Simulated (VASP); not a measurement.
# TaSnO3 (Pm-3m) in VASP: single point with r2SCAN

Aim: the single point of TaSnO3 with r2SCAN.

Program: VASP 6.6.1. These are calculated values, not measurements. Logs are shortened: lines on timing, memory, paths and dates and some standing lists are left out, and cuts for length are marked.

### 1 The cell of the first run

The structure is cubic, space group Pm-3m (No. 221). Conventional cell: a = 4.039 Å, b = 4.039 Å, c = 4.039 Å, α = 90.00°, β = 90.00°, γ = 90.00°. Within 2.7 Å of Ta (site symmetry m-3m) lie 6 O at 2.02 Å. Sn (site symmetry m-3m) has 12 O at 2.86 Å and 8 Ta at 3.50 Å within 3.8 Å. O (site symmetry 4/mmm) has 2 Ta at 2.02 Å within 2.7 Å.

### 2 Single point, r2SCAN

POSCAR reads:

```
TaSnO3
1.0
    4.0392890810      0.0000000000      0.0000000000
    0.0000000000      4.0392890810      0.0000000000
    0.0000000000      0.0000000000      4.0392890810
Ta Sn O
1 1 3
Direct
    0.5000000000      0.5000000000      0.5000000000
    0.0000000000      0.0000000000      0.0000000000
    0.0000000000      0.5000000000      0.5000000000
    0.5000000000      0.0000000000      0.5000000000
    0.5000000000      0.5000000000      0.0000000000
```

INCAR.step1 reads:

```
PREC = Accurate
ENCUT = 520
ISMEAR = 1
SIGMA = 0.02
LREAL = F
LASPH = T
NELM = 80
NBANDS = 30
GGA = PE
ALGO = Normal
EDIFF = 1E-4
LWAVE = T
LCHARG = F
```

INCAR.step2 reads:

```
PREC = Accurate
ENCUT = 520
EDIFF = 1E-7
ISMEAR = 1
SIGMA = 0.02
LREAL = F
LASPH = T
NELM = 80
ALGO = Normal
ISIF = 2
LWAVE = F
LCHARG = F
METAGGA = R2SCAN
LMIXTAU = T
NBANDS = 30
ISTART = 1
```

KPOINTS reads:

```
regular mesh
0
Gamma
  11 11 11
```

Potentials or basis: VASP PAW PBE potentials, release 64 (Ta_pv, Sn_d, O).

Started as:

```console
$ cat potpaw_PBE.64/Ta_pv/POTCAR potpaw_PBE.64/Sn_d/POTCAR potpaw_PBE.64/O/POTCAR > POTCAR
$ cp INCAR.step1 INCAR
$ mpirun -np 1 vasp_std > vasp.out
$ cp INCAR.step2 INCAR
$ mpirun -np 1 vasp_std > vasp.out
```

OUTCAR:

```text
PREC = Accurate
   ENCUT = 520
   EDIFF = 1E-7
   ISMEAR = 1
   LREAL = F
   LASPH = T
   NELM = 80
   ISIF = 2
   METAGGA = R2SCAN
   ISTART = 1

 ion  position               nearest neighbor table
   1  0.500  0.500  0.500-   3 2.02   4 2.02   5 2.02   5 2.02   4 2.02   3 2.02   2 3.50   2 3.50
                             2 3.50   2 3.50   2 3.50   2 3.50   2 3.50   2 3.50
   2  0.000  0.000  0.000-   3 2.86   4 2.86   5 2.86   3 2.86   4 2.86   3 2.86   5 2.86   3 2.86
                             4 2.86   5 2.86   4 2.86   5 2.86   1 3.50   1 3.50   1 3.50   1 3.50
   3  0.000  0.500  0.500-   1 2.02   1 2.02   2 2.86   2 2.86   2 2.86   2 2.86
   4  0.500  0.000  0.500-   1 2.02   1 2.02   2 2.86   2 2.86   2 2.86   2 2.86
   5  0.500  0.500  0.000-   1 2.02   1 2.02   2 2.86   2 2.86   2 2.86   2 2.86

  LATTYP: Found a simple cubic cell.
 ALAT       =     4.0392890810

  Lattice vectors:

 A1 = (   4.0392890810,   0.0000000000,   0.0000000000)
 A2 = (   0.0000000000,   4.0392890810,   0.0000000000)
 A3 = (   0.0000000000,   0.0000000000,   4.0392890810)

Analysis of symmetry for initial positions (statically):
=====================================================================
 Subroutine PRICEL returns:
 Original cell was already a primitive cell.

 Routine SETGRP: Setting up the symmetry group for a
 simple cubic supercell.

 Subroutine GETGRP returns: Found 48 space group operations
 (whereof 48 operations were pure point group operations)
 out of a pool of 48 trial point group operations.

The static configuration has the point symmetry O_h .

Analysis of symmetry for dynamics (positions and initial velocities):
=====================================================================
 Subroutine PRICEL returns:
 Original cell was already a primitive cell.

 Routine SETGRP: Setting up the symmetry group for a
 simple cubic supercell.

 Subroutine GETGRP returns: Found 48 space group operations
 (whereof 48 operations were pure point group operations)
 out of a pool of 48 trial point group operations.

The dynamic configuration has the point symmetry O_h .

 Subroutine INISYM returns: Found 48 space group operations
 (whereof 48 operations are pure point group operations),
 and found     1 'primitive' translations

----------------------------------------------------------------------------------------

                                     Primitive cell

  volume of cell :      65.9045

  direct lattice vectors                    reciprocal lattice vectors
     4.039289081  0.000000000  0.000000000     0.247568317  0.000000000  0.000000000
     0.000000000  4.039289081  0.000000000     0.000000000  0.247568317  0.000000000
     0.000000000  0.000000000  4.039289081     0.000000000  0.000000000  0.247568317

  length of vectors
     4.039289081  4.039289081  4.039289081     0.247568317  0.247568317  0.247568317

  position of ions in fractional coordinates (direct lattice)
     0.500000000  0.500000000  0.500000000
     0.000000000  0.000000000  0.000000000
     0.000000000  0.500000000  0.500000000
     0.500000000  0.000000000  0.500000000
     0.500000000  0.500000000  0.000000000

  ion indices of the primitive-cell ions
   primitive index   ion index
                 1           1
                 2           2
                 3           3
                 4           4
                 5           5

----------------------------------------------------------------------------------------

 KPOINTS: regular mesh

Automatic generation of k-mesh.
 Grid dimensions read from file:
 generate k-points for:   11   11   11

 Generating k-lattice:

  Cartesian coordinates                     Fractional coordinates (reciprocal lattice)
     0.022506211  0.000000000  0.000000000     0.090909091  0.000000000  0.000000000
     0.000000000  0.022506211  0.000000000     0.000000000  0.090909091  0.000000000
     0.000000000  0.000000000  0.022506211     0.000000000  0.000000000  0.090909091

  Length of vectors
     0.022506211  0.022506211  0.022506211

  Shift w.r.t. Gamma in fractional coordinates (k-lattice)
     0.000000000  0.000000000  0.000000000

 Subroutine IBZKPT returns following result:
 ===========================================

 Found     56 irreducible k-points:

 Following reciprocal coordinates:
            Coordinates               Weight
  0.000000  0.000000  0.000000      1.000000
  0.090909  0.000000  0.000000      6.000000
  0.181818  0.000000  0.000000      6.000000
  0.272727  0.000000  0.000000      6.000000
  0.363636  0.000000  0.000000      6.000000
  0.454545  0.000000  0.000000      6.000000
[... 16 lines left out ...]
  0.181818  0.090909  0.090909     24.000000
  0.272727  0.090909  0.090909     24.000000
 [... further k-points ...]
   k-points           NKPTS =     56   k-points in BZ     NKDIM =     56   number of bands    NBANDS=     30
   number of dos      NEDOS =    301   number of ions     NIONS =      5
   total plane-waves  NPLWV =  27000
   dimension x,y,z NGX =    30 NGY =   30 NGZ =   30
   dimension x,y,z NGXF=    60 NGYF=   60 NGZF=   60
   ions per type =               1   1   3
   NGX,Y,Z   is equivalent  to a cutoff of  12.35, 12.35, 12.35 a.u.
   NGXF,Y,Z  is equivalent  to a cutoff of  24.69, 24.69, 24.69 a.u.
 SYSTEM =  unknown system
   PREC   = accura    normal or accurate (medium, high low for compatibility)
   ISTART =      1    job   : 0-new  1-cont  2-samecut
   ICHARG =      0    charge: 1-file 2-atom 10-const
   ISPIN  =      1    spin polarized calculation?
   LNONCOLLINEAR =      F non collinear calculations
   LSORBIT =      F    spin-orbit coupling
   LASPH  =      T    aspherical Exc in radial PAW
   ENCUT  =  520.0 eV  38.22 Ry    6.18 a.u.   7.51  7.51  7.51*2*pi/ulx,y,z
   NELM   =     80;   NELMIN=  2; NELMDL=  0     # of ELM steps
   EDIFF  = 0.1E-06   stopping-criterion for ELM
   LREAL  =      F    real-space projection
   EDIFFG = 0.1E-05   stopping-criterion for IOM
   NSW    =      0    number of steps for IOM
   IBRION =     -1    ionic relax: 0-MD 1-quasi-New 2-CG
   NFREE  =      0    steps in history (QN), initial steepest desc. (CG)
   ISIF   =      2    stress and relaxation
   ISYM   =      2    0-nonsym 1-usesym 2-fastsym
   POTIM  = 0.5000    time-step for ionic-motion
   TEBEG  =    0.0;   TEEND  =   0.0 temperature during run
   PSTRESS=    0.0 pullay stress
   NELECT =      43.0000    total number of electrons
   NUPDOWN=      -1.0000    fix difference up-down
   EMIN   =  10.00;   EMAX   =-10.00  energy-range for DOS
   EFERMI =   0.00;   METHOD = LEGACY
   ISMEAR =     1;   SIGMA  =   0.02  broadening in eV -4-tet -1-fermi 0-gaus
   EFERMI_NEDOS =   21; number of points for ismear=-14 and -15
   IALGO  =     38    algorithm
   IMIX   =      4    mixing-type and parameters
     AMIX     =   0.40;   BMIX     =  1.00
     AMIX_MAG =   1.60;   BMIX_MAG =  1.00
  volume/ion in A,a.u.               =      13.18        88.95
  Fermi-wavevector in a.u.,A,eV,Ry     =   1.419905  2.683232 27.431128  2.016131
  Thomas-Fermi vector in A             =   2.540877
   LORBIT       =      0    0 simple, 1 ext, 2 COOP (PROOUT), +10 PAW based schemes
   METAGGA = R2SCAN    functional components
   LHFCALC =     F    Hartree Fock is set to
   AEXX    =    0.0000 exact exchange contribution
   IVDW    =     0    specifies the selected vdW correction
   LEPSILON=     F    determine dielectric tensor
   LRPA    =     F    only Hartree local field effects (RPA)
 non-spin polarized calculation
 Methfessel and Paxton  Order N= 1 SIGMA  =   0.02
  energy-cutoff  :      520.00
  volume of cell :       65.90
 maximum number of plane-waves:      1797
 NGX is ok and might be reduce to    30
   NGX = 15   NGY = 15   NGZ = 15

 number of electron      42.9999991 magnetization

 Free energy of the ion-electron system (eV)
  ---------------------------------------------------
  ext. energy  EPLUGINS =         0.00000000
  ---------------------------------------------------
  free energy    TOTEN  =      -101.54865120 eV

  energy without entropy =     -101.54862345  energy(sigma->0) =     -101.54864195

 E-fermi :   8.0922     XC(G=0): -12.0954

 val. band max:        8.0908107280   @ k =   0.3636   0.0000   0.0000
 cond. band min:       8.1047046118   @ k =   0.3636   0.2727   0.2727
 fundamental gap:      0.0138938837
 Fermi energy:         8.0922488948

 k-point     1 :       0.0000    0.0000    0.0000
  band No.  band energies     occupation
      1     -30.0955      2.00000
      2     -30.0955      2.00000
      3     -30.0955      2.00000
      4     -16.0251      2.00000
      5     -16.0251      2.00000
      6     -15.9805      2.00000
[... 22 lines left out ...]
     29      11.6652      0.00000
     30      14.2334      0.00000

 k-point     2 :       0.0909    0.0000    0.0000
  band No.  band energies     occupation
      1     -30.1035      2.00000
      2     -30.0953      2.00000
      3     -30.0953      2.00000
      4     -16.0231      2.00000
      5     -16.0221      2.00000
      6     -15.9812      2.00000
[... 22 lines left out ...]
     29      12.0273      0.00000
     30      14.3552      0.00000

 k-point     3 :       0.1818    0.0000    0.0000
  band No.  band energies     occupation
      1     -30.1249      2.00000
      2     -30.0946      2.00000
      3     -30.0946      2.00000
      4     -16.0180      2.00000
      5     -16.0143      2.00000
      6     -15.9831      2.00000
[... 22 lines left out ...]
     29      12.7818      0.00000
     30      14.6984      0.00000

 k-point     4 :       0.2727    0.0000    0.0000
  band No.  band energies     occupation
      1     -30.1525      2.00000
      2     -30.0937      2.00000
      3     -30.0937      2.00000
      4     -16.0112      2.00000
      5     -16.0041      2.00000
      6     -15.9855      2.00000
[... 616 lines left out ...]
     29      12.2059      0.00000
     30      15.0238      0.00000

 k-point    23 :       0.1818    0.0909    0.0909
  band No.  band energies     occupation
      1     -30.1243      2.00000
      2     -30.1024      2.00000
      3     -30.1022      2.00000
      4     -16.0138      2.00000
      5     -16.0108      2.00000
      6     -15.9853      2.00000
[... 22 lines left out ...]
     29      12.9936      0.00000
     30      15.2750      0.00000

 k-point    24 :       0.2727    0.0909    0.0909
  band No.  band energies     occupation
      1     -30.1520      2.00000
      2     -30.1015      2.00000
      3     -30.1013      2.00000
      4     -16.0081      2.00000
      5     -16.0013      2.00000
      6     -15.9891      2.00000
[... 22 lines left out ...]
     29      13.7642      0.00000
     30      15.6642      0.00000

 [... further k-points ...]

------------------------ aborting loop because EDIFF is reached ----------------------------------------

  FORCE on cell =-STRESS in cart. coord.  units (eV):
  Direction    XX          YY          ZZ          XY          YZ          ZX
  --------------------------------------------------------------------------------------
  -------------------------------------------------------------------------------------
  Total        0.3134495      0.3134495      0.3134495      0.0000000      0.0000000     -0.0000000
  in kB        7.6201468      7.6201468      7.6201468      0.0000000      0.0000000     -0.0000000
  external PRESSURE =       7.6201468 kB  Pullay stress =       0.0000000 kB

 VOLUME and BASIS-vectors are now :
 -----------------------------------------------------------------------------
  energy-cutoff  :      520.00
  volume of cell :       65.90
      direct lattice vectors                 reciprocal lattice vectors
     4.039289081  0.000000000  0.000000000     0.247568317  0.000000000  0.000000000
     0.000000000  4.039289081  0.000000000     0.000000000  0.247568317  0.000000000
     0.000000000  0.000000000  4.039289081     0.000000000  0.000000000  0.247568317

 POSITION                                       TOTAL-FORCE (eV/Angst)
 -----------------------------------------------------------------------------------
      2.01964      2.01964      2.01964         0.000000      0.000000      0.000000
      0.00000      0.00000      0.00000         0.000000      0.000000      0.000000
      0.00000      2.01964      2.01964         0.000000      0.000000      0.000000
      2.01964      0.00000      2.01964         0.000000      0.000000      0.000000
      2.01964      2.01964      0.00000         0.000000      0.000000      0.000000
 -----------------------------------------------------------------------------------
    total drift:                                0.000000      0.000000     -0.000000

  FREE ENERGIE OF THE ION-ELECTRON SYSTEM (eV)
  ---------------------------------------------------
  free  energy   TOTEN  =      -101.5486511969 eV

  energy  without entropy=     -101.5486234539  energy(sigma->0) =     -101.54864195
```

Wall time 6.6 min (1 thread of Oxide Virtual Turin-like, shared host); peak memory 0.21 GiB.

Results:

* Free energy: -101.5487 eV
* Pressure: 0.8 GPa
* Band gap on the k mesh: zero (an odd number of electrons rules out a gap without spin polarisation)

Levels at points of the mesh, in eV from the Fermi level:
| k point | band 17 | band 18 | band 19 | band 20 | band 21 | band 22 | band 23 | band 24 | band 25 | band 26 |
| --- | --- | --- | --- | --- | --- | --- | --- | --- | --- | --- |
| (0.00, 0.00, 0.00) | -5.23 | -5.23 | -4.88 | -4.88 | -4.88 | -0.78 | -0.78 | -0.78 | 3.44 | 3.44 |

Caveat: the PAW data sets were made with another functional, which shifts forces and pressure a little; spin-orbit coupling is left out, which moves the levels of the heavy elements; an odd number of electrons without spin polarisation forces a metal; a magnetic or distorted state may lie lower.
